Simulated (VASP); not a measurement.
# CdBr2 (R-3m) in VASP: single point with r2SCAN

Aim: the single point of CdBr2 with r2SCAN.

Program: VASP 6.6.1. These are calculated values, not measurements. Logs are shortened: lines on timing, memory, paths and dates and some standing lists are left out, and cuts for length are marked.

### 1 The cell of the first run

Symmetry: R-3m, No. 166, trigonal system. Conventional cell: a = 3.950 Å, b = 3.950 Å, c = 18.670 Å, α = 90.00°, β = 90.00°, γ = 120.00°. Cd (site symmetry -3m) has 6 Br at 2.76 Å within 3.6 Å. Br (site symmetry 3m) has 3 Cd at 2.76 Å within 3.6 Å.

### 2 Single point, r2SCAN

Contents of POSCAR:

```
CdBr2
1.0
    1.9749999253      1.1402667385      6.2233300000
   -1.9749999253      1.1402667385      6.2233300000
    0.0000000000     -2.2805334771      6.2233300000
Cd Br
1 2
Direct
    0.0000000000      0.0000000000      0.0000000000
    0.2500000000      0.2500000000      0.2500000000
    0.7500000000      0.7500000000      0.7500000000
```

Contents of INCAR.step1:

```
SYSTEM = CdBr2
ALGO     = Normal         ! electronic algorithm
EDIFF    = 1E-4           ! SCF threshold, eV
ENCUT    = 520            ! plane-wave cutoff, eV
GGA      = PE             ! functional
ISMEAR   = 0              ! smearing method
LASPH    = .TRUE.         ! aspherical terms in the spheres
LCHARG   = .FALSE.        ! write CHGCAR
LREAL    = .FALSE.        ! projectors in reciprocal space
LWAVE    = .TRUE.         ! write WAVECAR
NBANDS   = 20             ! bands
NELM     = 100            ! most SCF steps
PREC     = Accurate       ! precision mode
SIGMA    = 0.1            ! smearing width, eV
```

Contents of INCAR.step2:

```
SYSTEM = CdBr2
ALGO     = Normal         ! electronic algorithm
EDIFF    = 1E-6           ! SCF threshold, eV
ENCUT    = 520            ! plane-wave cutoff, eV
ISIF     = 2              ! what is computed and relaxed
ISMEAR   = 0              ! smearing method
ISTART   = 1            
LASPH    = .TRUE.         ! aspherical terms in the spheres
LCHARG   = .TRUE.         ! write CHGCAR
LELF     = .TRUE.         ! ELF
LMIXTAU  = .TRUE.       
LREAL    = .FALSE.        ! projectors in reciprocal space
LVHAR    = .TRUE.       
LWAVE    = .FALSE.        ! write WAVECAR
METAGGA  = R2SCAN         ! meta-GGA
NBANDS   = 20             ! bands
NELM     = 100            ! most SCF steps
PREC     = Accurate       ! precision mode
SIGMA    = 0.1            ! smearing width, eV
```

Contents of KPOINTS:

```
k-points
0
G
  6 6 6
  0 0 0
```

Potentials or basis: VASP PAW PBE potentials, release 64 (Cd, Br).

Command:

```bash
$ cat potpaw_PBE.64/Cd/POTCAR potpaw_PBE.64/Br/POTCAR > POTCAR
$ cp INCAR.step1 INCAR
$ mpirun -np 1 vasp_std > vasp.out
$ cp INCAR.step2 INCAR
$ mpirun -np 1 vasp_std > vasp.out
```

OUTCAR:

```text
SYSTEM = CdBr2
   EDIFF = 1E-6
   ENCUT = 520
   ISIF = 2
   ISMEAR = 0
   ISTART = 1
   LASPH = .TRUE.
   LREAL = .FALSE.
   METAGGA = R2SCAN
   NELM = 100
   PREC = Accurate

 ion  position               nearest neighbor table
   1  0.000  0.000  0.000-   3 2.76   3 2.76   2 2.76   2 2.76   3 2.76   2 2.76
   2  0.250  0.250  0.250-   1 2.76   1 2.76   1 2.76
   3  0.750  0.750  0.750-   1 2.76   1 2.76   1 2.76

  LATTYP: Found a trigonal (rhomboedric) cell.
 ALAT       =     6.6280215169
 COS(alpha) =     0.8224190629

  Lattice vectors:

 A1 = (   1.9749999253,   1.1402667385,   6.2233300000)
 A2 = (  -1.9749999253,   1.1402667385,   6.2233300000)
 A3 = (   0.0000000000,  -2.2805334771,   6.2233300000)

Analysis of symmetry for initial positions (statically):
=====================================================================
 Subroutine PRICEL returns:
 Original cell was already a primitive cell.

 Routine SETGRP: Setting up the symmetry group for a
 trigonal (rhombohedral) supercell.

 Subroutine GETGRP returns: Found 12 space group operations
 (whereof 12 operations were pure point group operations)
 out of a pool of 12 trial point group operations.

The static configuration has the point symmetry D_3d.

Analysis of symmetry for dynamics (positions and initial velocities):
=====================================================================
 Subroutine PRICEL returns:
 Original cell was already a primitive cell.

 Routine SETGRP: Setting up the symmetry group for a
 trigonal (rhombohedral) supercell.

 Subroutine GETGRP returns: Found 12 space group operations
 (whereof 12 operations were pure point group operations)
 out of a pool of 12 trial point group operations.

The dynamic configuration has the point symmetry D_3d.

 Subroutine INISYM returns: Found 12 space group operations
 (whereof 12 operations are pure point group operations),
 and found     1 'primitive' translations

----------------------------------------------------------------------------------------

                                     Primitive cell

  volume of cell :      84.0906

[... 83 lines left out ...]
   ICHARG =      0    charge: 1-file 2-atom 10-const
   ISPIN  =      1    spin polarized calculation?
   LNONCOLLINEAR =      F non collinear calculations
   LSORBIT =      F    spin-orbit coupling
   LASPH  =      T    aspherical Exc in radial PAW
   ENCUT  =  520.0 eV  38.22 Ry    6.18 a.u.  12.32 12.32 12.32*2*pi/ulx,y,z
   NELM   =    100;   NELMIN=  2; NELMDL=  0     # of ELM steps
   EDIFF  = 0.1E-05   stopping-criterion for ELM
   LREAL  =      F    real-space projection
   EDIFFG = 0.1E-04   stopping-criterion for IOM
   NSW    =      0    number of steps for IOM
   IBRION =     -1    ionic relax: 0-MD 1-quasi-New 2-CG
   NFREE  =      0    steps in history (QN), initial steepest desc. (CG)
   ISIF   =      2    stress and relaxation
   ISYM   =      2    0-nonsym 1-usesym 2-fastsym
   POTIM  = 0.5000    time-step for ionic-motion
   TEBEG  =    0.0;   TEEND  =   0.0 temperature during run
   PSTRESS=    0.0 pullay stress
   NELECT =      26.0000    total number of electrons
   NUPDOWN=      -1.0000    fix difference up-down
   EMIN   =  10.00;   EMAX   =-10.00  energy-range for DOS
   EFERMI =   0.00;   METHOD = LEGACY
   ISMEAR =     0;   SIGMA  =   0.10  broadening in eV -4-tet -1-fermi 0-gaus
   EFERMI_NEDOS =   21; number of points for ismear=-14 and -15
   IALGO  =     38    algorithm
   IMIX   =      4    mixing-type and parameters
     AMIX     =   0.40;   BMIX     =  1.00
     AMIX_MAG =   1.60;   BMIX_MAG =  1.00
  volume/ion in A,a.u.               =      28.03       189.16
  Fermi-wavevector in a.u.,A,eV,Ry     =   1.107006  2.091938 16.673434  1.225463
  Thomas-Fermi vector in A             =   2.243515
   LORBIT       =      0    0 simple, 1 ext, 2 COOP (PROOUT), +10 PAW based schemes
   METAGGA = R2SCAN    functional components
   LHFCALC =     F    Hartree Fock is set to
   AEXX    =    0.0000 exact exchange contribution
   IVDW    =     0    specifies the selected vdW correction
   LEPSILON=     F    determine dielectric tensor
   LRPA    =     F    only Hartree local field effects (RPA)
 non-spin polarized calculation
 Gauss-broadening in eV      SIGMA  =   0.10
  energy-cutoff  :      520.00
  volume of cell :       84.09
 maximum number of plane-waves:      2303
 NGX is ok and might be reduce to    50
   NGX = 25   NGY = 25   NGZ = 25

 number of electron      26.0000001 magnetization

 Free energy of the ion-electron system (eV)
  ---------------------------------------------------
  ext. energy  EPLUGINS =         0.00000000
  ---------------------------------------------------
  free energy    TOTEN  =       -49.74884336 eV

  energy without entropy =      -49.74884336  energy(sigma->0) =      -49.74884336

 E-fermi :   0.1336     XC(G=0):  -9.3312

 val. band max:       -0.3068354458   @ k =  -0.1667   0.1667   0.0000
 cond. band min:       3.1955486396   @ k =   0.0000   0.0000   0.0000
 fundamental gap:      3.5023840854
 Fermi energy:         0.1336369652

 k-point     1 :       0.0000    0.0000    0.0000
  band No.  band energies     occupation
      1     -14.7505      2.00000
      2     -14.0705      2.00000
      3      -7.5690      2.00000
      4      -7.5690      2.00000
      5      -7.4170      2.00000
      6      -7.2314      2.00000
[... 541 lines left out ...]
     19      10.6258      0.00000
     20      12.0021      0.00000

 [... further k-points ...]

------------------------ aborting loop because EDIFF is reached ----------------------------------------

  FORCE on cell =-STRESS in cart. coord.  units (eV):
  Direction    XX          YY          ZZ          XY          YZ          ZX
  --------------------------------------------------------------------------------------
  -------------------------------------------------------------------------------------
  Total        1.2434142      1.2434142      1.1515844      0.0000000     -0.0000000      0.0000000
  in kB       23.6907494     23.6907494     21.9411180      0.0000000     -0.0000000      0.0000000
  external PRESSURE =      23.1075389 kB  Pullay stress =       0.0000000 kB

 VOLUME and BASIS-vectors are now :
 -----------------------------------------------------------------------------
  energy-cutoff  :      520.00
  volume of cell :       84.09
      direct lattice vectors                 reciprocal lattice vectors
     1.974999925  1.140266739  6.223330000     0.253164567  0.146164631  0.053561893
    -1.974999925  1.140266739  6.223330000    -0.253164567  0.146164631  0.053561893
     0.000000000 -2.280533477  6.223330000     0.000000000 -0.292329261  0.053561893

 POSITION                                       TOTAL-FORCE (eV/Angst)
 -----------------------------------------------------------------------------------
      0.00000      0.00000      0.00000         0.000000     -0.000000     -0.000000
      0.00000     -0.00000      4.66750         0.000000      0.000000     -0.165357
      0.00000     -0.00000     14.00249         0.000000     -0.000000      0.165357
 -----------------------------------------------------------------------------------
    total drift:                               -0.000000     -0.000000     -0.000000

  FREE ENERGIE OF THE ION-ELECTRON SYSTEM (eV)
  ---------------------------------------------------
  free  energy   TOTEN  =       -49.7488433597 eV

  energy  without entropy=      -49.7488433597  energy(sigma->0) =      -49.74884336
```

Wall time 7.5 min (1 thread of Intel Xeon (Emerald Rapids), shared host); peak memory 0.4 GiB.

What came out:

```yaml
Free_energy: -49.7488 eV
Pressure: 2.3 GPa
Largest_force: 0.165 eV/Å
Band_gap_on_the_k_mesh: 3.50 eV (least direct gap 3.70 eV)
```

Forces in eV/Å, atoms in the order of the input:
```
Cd   0.000  0.000  0.000
Br   0.000  0.000 -0.165
Br   0.000  0.000  0.165
```

Caveat: the PAW data sets were made with another functional, which shifts forces and pressure a little.
